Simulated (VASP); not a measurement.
# IrRh3 (Pm-3m) in VASP: further runs, part 2 of 2

VASP 6.6.1. Earlier steps stand in the parts before.

## Step 4: Single point, r2SCAN

POSCAR

```
IrRh3
1.0
    3.8170602900      0.0000000000      0.0000000000
    0.0000000000      3.8170602900      0.0000000000
    0.0000000000      0.0000000000      3.8170602900
Ir Rh
1 3
Direct
    0.0000000000      0.0000000000      0.0000000000
    0.0000000000      0.5000000000      0.5000000000
    0.5000000000      0.0000000000      0.5000000000
    0.5000000000      0.5000000000      0.0000000000
```

INCAR.step1

```
ALGO = Normal
EDIFF = 1E-4
ENCUT = 520
GGA = PE
ISMEAR = 1
LASPH = True
LCHARG = False
LREAL = False
LWAVE = True
NBANDS = 35
NELM = 80
PREC = Accurate
SIGMA = 0.1
```

INCAR.step2

```
ALGO = Normal
EDIFF = 1E-6
ENCUT = 520
ISIF = 2
ISMEAR = 1
ISTART = 1
LASPH = True
LCHARG = False
LMIXTAU = True
LREAL = False
LWAVE = False
METAGGA = R2SCAN
NBANDS = 35
NELM = 80
PREC = Accurate
SIGMA = 0.1
```

KPOINTS

```
k-points
0
Gamma
  6 6 6
```

Potentials or basis: VASP PAW PBE potentials, release 64 (Ir, Rh_pv).

Command:

```
cat potpaw_PBE.64/Ir/POTCAR potpaw_PBE.64/Rh_pv/POTCAR > POTCAR
cp INCAR.step1 INCAR
mpirun -np 1 vasp_std > vasp.out
cp INCAR.step2 INCAR
mpirun -np 1 vasp_std > vasp.out
```

OUTCAR:

```text
EDIFF = 1E-6
   ENCUT = 520
   ISIF = 2
   ISMEAR = 1
   ISTART = 1
   LASPH = True
   LREAL = False
   METAGGA = R2SCAN
   NELM = 80
   PREC = Accurate

 ion  position               nearest neighbor table
   1  0.000  0.000  0.000-   2 2.70   3 2.70   4 2.70   2 2.70   3 2.70   2 2.70   4 2.70   2 2.70
                             3 2.70   4 2.70   3 2.70   4 2.70
   2  0.000  0.500  0.500-   1 2.70   3 2.70   4 2.70   1 2.70   4 2.70   1 2.70   3 2.70   1 2.70
                             3 2.70   4 2.70   4 2.70   3 2.70
   3  0.500  0.000  0.500-   1 2.70   2 2.70   4 2.70   1 2.70   4 2.70   2 2.70   4 2.70   4 2.70
                             1 2.70   2 2.70   1 2.70   2 2.70
   4  0.500  0.500  0.000-   1 2.70   2 2.70   3 2.70   2 2.70   3 2.70   1 2.70   3 2.70   3 2.70
                             1 2.70   2 2.70   2 2.70   1 2.70

  LATTYP: Found a simple cubic cell.
 ALAT       =     3.8170602900

  Lattice vectors:

 A1 = (   3.8170602900,   0.0000000000,   0.0000000000)
 A2 = (   0.0000000000,   3.8170602900,   0.0000000000)
 A3 = (   0.0000000000,   0.0000000000,   3.8170602900)

Analysis of symmetry for initial positions (statically):
[... 171 lines left out ...]
  energy without entropy =     -124.85602031  energy(sigma->0) =     -124.85864817

 E-fermi :  11.2517     XC(G=0): -15.2154

 val. band max:       11.2448128815   @ k =   0.3333   0.3333   0.0000
 cond. band min:      11.2705840656   @ k =   0.5000   0.3333   0.1667
 fundamental gap:      0.0257711841
 Fermi energy:        11.2517151749

 k-point     1 :       0.0000    0.0000    0.0000
  band No.  band energies     occupation
      1     -37.2737      2.00000
      2     -37.2737      2.00000
      3     -37.2737      2.00000
      4     -36.9744      2.00000
      5     -36.9744      2.00000
      6     -36.9744      2.00000
[... 749 lines left out ...]
     34      18.1940      0.00000
     35      20.5873      0.00000

------------------------ aborting loop because EDIFF is reached ----------------------------------------

  FORCE on cell =-STRESS in cart. coord.  units (eV):
  Direction    XX          YY          ZZ          XY          YZ          ZX
  --------------------------------------------------------------------------------------
  -------------------------------------------------------------------------------------
  Total       -0.1511493     -0.1511493     -0.1511493      0.0000000      0.0000000     -0.0000000
  in kB       -4.3544127     -4.3544127     -4.3544127      0.0000000      0.0000000     -0.0000000
  external PRESSURE =      -4.3544127 kB  Pullay stress =       0.0000000 kB

 VOLUME and BASIS-vectors are now :
 -----------------------------------------------------------------------------
  energy-cutoff  :      520.00
  volume of cell :       55.61
      direct lattice vectors                 reciprocal lattice vectors
     3.817060290  0.000000000  0.000000000     0.261981715  0.000000000  0.000000000
     0.000000000  3.817060290  0.000000000     0.000000000  0.261981715  0.000000000
     0.000000000  0.000000000  3.817060290     0.000000000  0.000000000  0.261981715

 POSITION                                       TOTAL-FORCE (eV/Angst)
 -----------------------------------------------------------------------------------
      0.00000      0.00000      0.00000         0.000000      0.000000      0.000000
      0.00000      1.90853      1.90853         0.000000      0.000000      0.000000
      1.90853      0.00000      1.90853         0.000000      0.000000      0.000000
      1.90853      1.90853      0.00000         0.000000      0.000000      0.000000
 -----------------------------------------------------------------------------------
    total drift:                                0.000000      0.000000      0.000000

  FREE ENERGIE OF THE ION-ELECTRON SYSTEM (eV)
  ---------------------------------------------------
  free  energy   TOTEN  =      -124.8599621031 eV

  energy  without entropy=     -124.8560203117  energy(sigma->0) =     -124.85864817
```

OSZICAR.step1:

```text
N       E                     dE             d eps       ncg     rms          rms(c)
DAV:   1     0.672104018635E+03    0.67210E+03   -0.31930E+04  1432   0.174E+03
DAV:   2    -0.653035791796E+01   -0.67863E+03   -0.66129E+03  1421   0.545E+02
DAV:   3    -0.322924561200E+02   -0.25762E+02   -0.24621E+02  1515   0.115E+02
DAV:   4    -0.328010944507E+02   -0.50864E+00   -0.50517E+00  1517   0.160E+01
DAV:   5    -0.328122340796E+02   -0.11140E-01   -0.11138E-01  1596   0.246E+00    0.224E+01
DAV:   6    -0.308469129193E+02    0.19653E+01   -0.49507E+00  1480   0.185E+01    0.808E+00
DAV:   7    -0.307475219483E+02    0.99391E-01   -0.52225E-01  1543   0.558E+00    0.348E+00
DAV:   8    -0.307079207916E+02    0.39601E-01   -0.14573E-01  1761   0.411E+00    0.239E+00
DAV:   9    -0.306966397354E+02    0.11281E-01   -0.20967E-02  1504   0.154E+00    0.509E-01
DAV:  10    -0.306958865694E+02    0.75317E-03   -0.72693E-04  1493   0.243E-01    0.451E-02
DAV:  11    -0.306958989211E+02   -0.12352E-04   -0.33506E-05   814   0.445E-02
   1 F= -.30695899E+02 E0= -.30694752E+02  d E =-.344053E-02
```

It took 2.3 min on 1 thread of Intel Xeon Platinum 8259CL at 2.50GHz (Skylake/Cascade Lake), shared host; peak memory 0.18 GiB.

Results:

| Item | Value |
| --- | --- |
| Free energy | -124.8600 eV |
| Pressure | -0.4 GPa |
| Band gap on the k mesh | none (metal or under the smearing width) |

Caveat: the PAW data sets were made with another functional, which shifts forces and pressure a little.

## Step 5: The runs side by side

```csv
level,gap on the mesh (eV),pressure (GPa)
BLYP,none,20.5
PBEsol,none,-6.2
r2SCAN,none,-0.4
```

Alike in all rows: task single point; potentials or basis VASP PAW PBE potentials, release 64 (Ir, Rh_pv); no spin polarisation; cell as given; k mesh 6 × 6 × 6; cutoff (eV) 520; smearing methfessel-paxton 0.1 eV.

Every run on the cell as given and a fine mesh finds a metal. The pressure there spans -6.2 GPa (PBEsol) to 20.5 GPa (BLYP); a positive pressure means that this level wants a larger cell, a negative one a smaller.

Caveats: the PAW data sets were made with another functional, which shifts forces and pressure a little (some runs); so large a pressure means that the cell lies far from this level's equilibrium, or that cutoff or potentials fall short (some runs); the potentials were made for another functional, which shifts forces and pressure (some runs).

Absolute energies hang on the potentials; compare differences alone.
